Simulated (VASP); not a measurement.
# CdAg (Pm-3m) in VASP: notebook, part 2 of 2

VASP 6.6.1.

**3. Single point, r2SCAN**

This run uses another cell than the first one, of 18.72 Å³/atom, 1.020 times its volume.

POSCAR reads:

```
CdAg
1.0
    3.3456488814      0.0000000000      0.0000000000
    0.0000000000      3.3456488814      0.0000000000
    0.0000000000      0.0000000000      3.3456488814
Cd Ag
1 1
Direct
    0.5000000000      0.5000000000      0.5000000000
    0.0000000000      0.0000000000      0.0000000000
```

INCAR.step1 reads:

```
PREC     = Accurate       # precision mode
ENCUT    = 520            # plane-wave cutoff, eV
ISMEAR   = -1             # smearing method
SIGMA    = 0.1            # smearing width, eV
LREAL    = F              # projectors in reciprocal space
LASPH    = T              # aspherical terms in the spheres
NELM     = 80             # most SCF steps
NBANDS   = 18             # bands
GGA      = PE             # functional
ALGO     = Normal         # electronic algorithm
EDIFF    = 1E-4           # SCF threshold, eV
LWAVE    = T              # write WAVECAR
LCHARG   = F              # write CHGCAR
```

INCAR.step2 reads:

```
PREC     = Accurate       # precision mode
ENCUT    = 520            # plane-wave cutoff, eV
EDIFF    = 1E-6           # SCF threshold, eV
ISMEAR   = -1             # smearing method
SIGMA    = 0.1            # smearing width, eV
LREAL    = F              # projectors in reciprocal space
LASPH    = T              # aspherical terms in the spheres
NELM     = 80             # most SCF steps
ALGO     = Normal         # electronic algorithm
ISIF     = 2              # what is computed and relaxed
LWAVE    = F              # write WAVECAR
LCHARG   = T              # write CHGCAR
METAGGA  = R2SCAN         # meta-GGA
LMIXTAU  = T            
LELF     = T              # ELF
LVHAR    = T            
NBANDS   = 18             # bands
ISTART   = 1
```

KPOINTS reads:

```
Automatic mesh
0
Gamma
  10 10 10
```

Potentials or basis: VASP PAW PBE potentials, release 64 (Cd, Ag).

Run with:

```
> cat potpaw_PBE.64/Cd/POTCAR potpaw_PBE.64/Ag/POTCAR > POTCAR
> cp INCAR.step1 INCAR
> mpirun -np 1 vasp_std > vasp.out
> cp INCAR.step2 INCAR
> mpirun -np 1 vasp_std > vasp.out
```

OUTCAR:

```text
PREC = Accurate
   ENCUT = 520
   EDIFF = 1E-6
   ISMEAR = -1
   LREAL = F
   LASPH = T
   NELM = 80
   ISIF = 2
   METAGGA = R2SCAN
   ISTART = 1

 ion  position               nearest neighbor table
   1  0.500  0.500  0.500-   2 2.90   2 2.90   2 2.90   2 2.90   2 2.90   2 2.90   2 2.90   2 2.90

   2  0.000  0.000  0.000-   1 2.90   1 2.90   1 2.90   1 2.90   1 2.90   1 2.90   1 2.90   1 2.90

  LATTYP: Found a simple cubic cell.
 ALAT       =     3.3456488814

  Lattice vectors:

 A1 = (   3.3456488814,   0.0000000000,   0.0000000000)
 A2 = (   0.0000000000,   3.3456488814,   0.0000000000)
 A3 = (   0.0000000000,   0.0000000000,   3.3456488814)

Analysis of symmetry for initial positions (statically):
=====================================================================
 Subroutine PRICEL returns:
 Original cell was already a primitive cell.

 Routine SETGRP: Setting up the symmetry group for a
 simple cubic supercell.

 Subroutine GETGRP returns: Found 48 space group operations
 (whereof 48 operations were pure point group operations)
 out of a pool of 48 trial point group operations.

The static configuration has the point symmetry O_h .

Analysis of symmetry for dynamics (positions and initial velocities):
=====================================================================
 Subroutine PRICEL returns:
 Original cell was already a primitive cell.

 Routine SETGRP: Setting up the symmetry group for a
 simple cubic supercell.

 Subroutine GETGRP returns: Found 48 space group operations
 (whereof 48 operations were pure point group operations)
 out of a pool of 48 trial point group operations.

The dynamic configuration has the point symmetry O_h .

 Subroutine INISYM returns: Found 48 space group operations
 (whereof 48 operations are pure point group operations),
 and found     1 'primitive' translations

----------------------------------------------------------------------------------------

                                     Primitive cell

  volume of cell :      37.4491

  direct lattice vectors                    reciprocal lattice vectors
     3.345648881  0.000000000  0.000000000     0.298895681  0.000000000  0.000000000
     0.000000000  3.345648881  0.000000000     0.000000000  0.298895681  0.000000000
     0.000000000  0.000000000  3.345648881     0.000000000  0.000000000  0.298895681

  length of vectors
     3.345648881  3.345648881  3.345648881     0.298895681  0.298895681  0.298895681

  position of ions in fractional coordinates (direct lattice)
     0.500000000  0.500000000  0.500000000
     0.000000000  0.000000000  0.000000000

  ion indices of the primitive-cell ions
   primitive index   ion index
                 1           1
                 2           2

----------------------------------------------------------------------------------------

 KPOINTS: Automatic mesh

Automatic generation of k-mesh.
 Grid dimensions read from file:
 generate k-points for:   10   10   10

 Generating k-lattice:

  Cartesian coordinates                     Fractional coordinates (reciprocal lattice)
     0.029889568  0.000000000  0.000000000     0.100000000  0.000000000  0.000000000
     0.000000000  0.029889568  0.000000000     0.000000000  0.100000000  0.000000000
     0.000000000  0.000000000  0.029889568     0.000000000  0.000000000  0.100000000

  Length of vectors
     0.029889568  0.029889568  0.029889568

  Shift w.r.t. Gamma in fractional coordinates (k-lattice)
     0.000000000  0.000000000  0.000000000

 Subroutine IBZKPT returns following result:
 ===========================================

 Found     56 irreducible k-points:

 Following reciprocal coordinates:
            Coordinates               Weight
  0.000000  0.000000  0.000000      1.000000
  0.100000  0.000000  0.000000      6.000000
  0.200000  0.000000  0.000000      6.000000
  0.300000  0.000000  0.000000      6.000000
  0.400000  0.000000  0.000000      6.000000
  0.500000  0.000000  0.000000      3.000000
[... 16 lines left out ...]
  0.200000  0.100000  0.100000     24.000000
  0.300000  0.100000  0.100000     24.000000
 [... further k-points ...]
   k-points           NKPTS =     56   k-points in BZ     NKDIM =     56   number of bands    NBANDS=     18
   number of dos      NEDOS =    301   number of ions     NIONS =      2
   total plane-waves  NPLWV =  21952
   dimension x,y,z NGX =    28 NGY =   28 NGZ =   28
   dimension x,y,z NGXF=    56 NGYF=   56 NGZF=   56
   ions per type =               1   1
   NGX,Y,Z   is equivalent  to a cutoff of  13.91, 13.91, 13.91 a.u.
   NGXF,Y,Z  is equivalent  to a cutoff of  27.83, 27.83, 27.83 a.u.
 SYSTEM =  unknown system
   PREC   = accura    normal or accurate (medium, high low for compatibility)
   ISTART =      1    job   : 0-new  1-cont  2-samecut
   ICHARG =      0    charge: 1-file 2-atom 10-const
   ISPIN  =      1    spin polarized calculation?
   LNONCOLLINEAR =      F non collinear calculations
   LSORBIT =      F    spin-orbit coupling
   LASPH  =      T    aspherical Exc in radial PAW
   ENCUT  =  520.0 eV  38.22 Ry    6.18 a.u.   6.22  6.22  6.22*2*pi/ulx,y,z
   NELM   =     80;   NELMIN=  2; NELMDL=  0     # of ELM steps
   EDIFF  = 0.1E-05   stopping-criterion for ELM
   LREAL  =      F    real-space projection
   EDIFFG = 0.1E-04   stopping-criterion for IOM
   NSW    =      0    number of steps for IOM
   IBRION =     -1    ionic relax: 0-MD 1-quasi-New 2-CG
   NFREE  =      0    steps in history (QN), initial steepest desc. (CG)
   ISIF   =      2    stress and relaxation
   ISYM   =      2    0-nonsym 1-usesym 2-fastsym
   POTIM  = 0.5000    time-step for ionic-motion
   TEBEG  =    0.0;   TEEND  =   0.0 temperature during run
   PSTRESS=    0.0 pullay stress
   NELECT =      23.0000    total number of electrons
   NUPDOWN=      -1.0000    fix difference up-down
   EMIN   =  10.00;   EMAX   =-10.00  energy-range for DOS
   EFERMI =   0.00;   METHOD = LEGACY
   ISMEAR =    -1;   SIGMA  =   0.10  broadening in eV -4-tet -1-fermi 0-gaus
   EFERMI_NEDOS =   21; number of points for ismear=-14 and -15
   IALGO  =     38    algorithm
   IMIX   =      4    mixing-type and parameters
     AMIX     =   0.40;   BMIX     =  1.00
     AMIX_MAG =   1.60;   BMIX_MAG =  1.00
  volume/ion in A,a.u.               =      18.72       126.36
  Fermi-wavevector in a.u.,A,eV,Ry     =   1.391566  2.629678 26.347075  1.936455
  Thomas-Fermi vector in A             =   2.515393
   LORBIT       =      0    0 simple, 1 ext, 2 COOP (PROOUT), +10 PAW based schemes
   METAGGA = R2SCAN    functional components
   LHFCALC =     F    Hartree Fock is set to
   AEXX    =    0.0000 exact exchange contribution
   IVDW    =     0    specifies the selected vdW correction
   LEPSILON=     F    determine dielectric tensor
   LRPA    =     F    only Hartree local field effects (RPA)
 non-spin polarized calculation
  energy-cutoff  :      520.00
  volume of cell :       37.45
 maximum number of plane-waves:      1024
 NGX is ok and might be reduce to    28
   NGX = 13   NGY = 13   NGZ = 13

 number of electron      22.9999992 magnetization

 Free energy of the ion-electron system (eV)
  ---------------------------------------------------
  ext. energy  EPLUGINS =         0.00000000
  ---------------------------------------------------
  free energy    TOTEN  =       -41.57948012 eV

  energy without entropy =      -41.56007693  energy(sigma->0) =      -41.56977852

 E-fermi :   5.7507     XC(G=0): -12.5846

 val. band max:        5.7214097503   @ k =   0.4000   0.4000   0.4000
 cond. band min:       5.8294092543   @ k =   0.3000   0.1000   0.1000
 fundamental gap:      0.1079995039
 Fermi energy:         5.7506882784

 k-point     1 :       0.0000    0.0000    0.0000
  band No.  band energies     occupation
      1      -4.2042      2.00000
      2      -4.2042      2.00000
      3      -3.5001      2.00000
      4      -3.5001      2.00000
      5      -3.5001      2.00000
      6      -3.3166      2.00000
[... 10 lines left out ...]
     17      16.6292      0.00000
     18      23.2811      0.00000

 k-point     2 :       0.1000    0.0000    0.0000
  band No.  band energies     occupation
      1      -4.1842      2.00000
      2      -4.1527      2.00000
      3      -3.5128      2.00000
      4      -3.5128      2.00000
      5      -3.4892      2.00000
      6      -3.1569      2.00000
[... 10 lines left out ...]
     17      17.7759      0.00000
     18      22.6026      0.00000
[... 442 lines left out ...]
 k-point    24 :       0.3000    0.1000    0.1000
  band No.  band energies     occupation
      1      -3.9948      2.00000
      2      -3.8058      2.00000
      3      -3.6816      2.00000
      4      -3.6247      2.00000
      5      -3.4819      2.00000
      6      -1.6001      2.00000
[... 10 lines left out ...]
     17      18.4447      0.00000
     18      18.8016      0.00000

 [... further k-points ...]
[... 5 lines left out ...]
  --------------------------------------------------------------------------------------
  -------------------------------------------------------------------------------------
  Total        0.0898643      0.0898643      0.0898643     -0.0000000     -0.0000000      0.0000000
  in kB        3.8446485      3.8446485      3.8446485     -0.0000000     -0.0000000      0.0000000
  external PRESSURE =       3.8446485 kB  Pullay stress =       0.0000000 kB

 VOLUME and BASIS-vectors are now :
 -----------------------------------------------------------------------------
  energy-cutoff  :      520.00
  volume of cell :       37.45
      direct lattice vectors                 reciprocal lattice vectors
     3.345648881  0.000000000  0.000000000     0.298895681  0.000000000  0.000000000
     0.000000000  3.345648881  0.000000000     0.000000000  0.298895681  0.000000000
     0.000000000  0.000000000  3.345648881     0.000000000  0.000000000  0.298895681

 POSITION                                       TOTAL-FORCE (eV/Angst)
 -----------------------------------------------------------------------------------
      1.67282      1.67282      1.67282         0.000000      0.000000      0.000000
      0.00000      0.00000      0.00000         0.000000      0.000000      0.000000
 -----------------------------------------------------------------------------------
    total drift:                                0.000000      0.000000      0.000000

  FREE ENERGIE OF THE ION-ELECTRON SYSTEM (eV)
  ---------------------------------------------------
  free  energy   TOTEN  =       -41.5794801186 eV

  energy  without entropy=      -41.5600769279  energy(sigma->0) =      -41.56977852
```

It took 3.6 min on 1 thread of AMD EPYC 7R13, shared host; peak memory 0.16 GiB.

Results:

```
Free energy : -41.5795 eV
Pressure    : 0.4 GPa
```

Levels at points of the mesh, in eV from the Fermi level:
```csv
k point,band 9,band 10,band 11,band 12,band 13,band 14,band 15,band 16
"(0.00, 0.00, 0.00)",-4.67,-4.67,-4.67,5.25,5.25,5.25,9.92,10.88
"(0.50, 0.00, 0.00)",-5.32,-4.88,-4.83,-3.09,10.64,10.64,11.01,11.01
"(0.50, 0.50, 0.00)",-4.78,-4.43,-1.52,-1.52,1.36,1.85,11.75,12.28
"(0.50, 0.50, 0.50)",-4.40,-4.40,2.58,4.20,4.20,4.20,4.31,4.31
```

Caveat: the PAW data sets were made with another functional, which shifts forces and pressure a little.
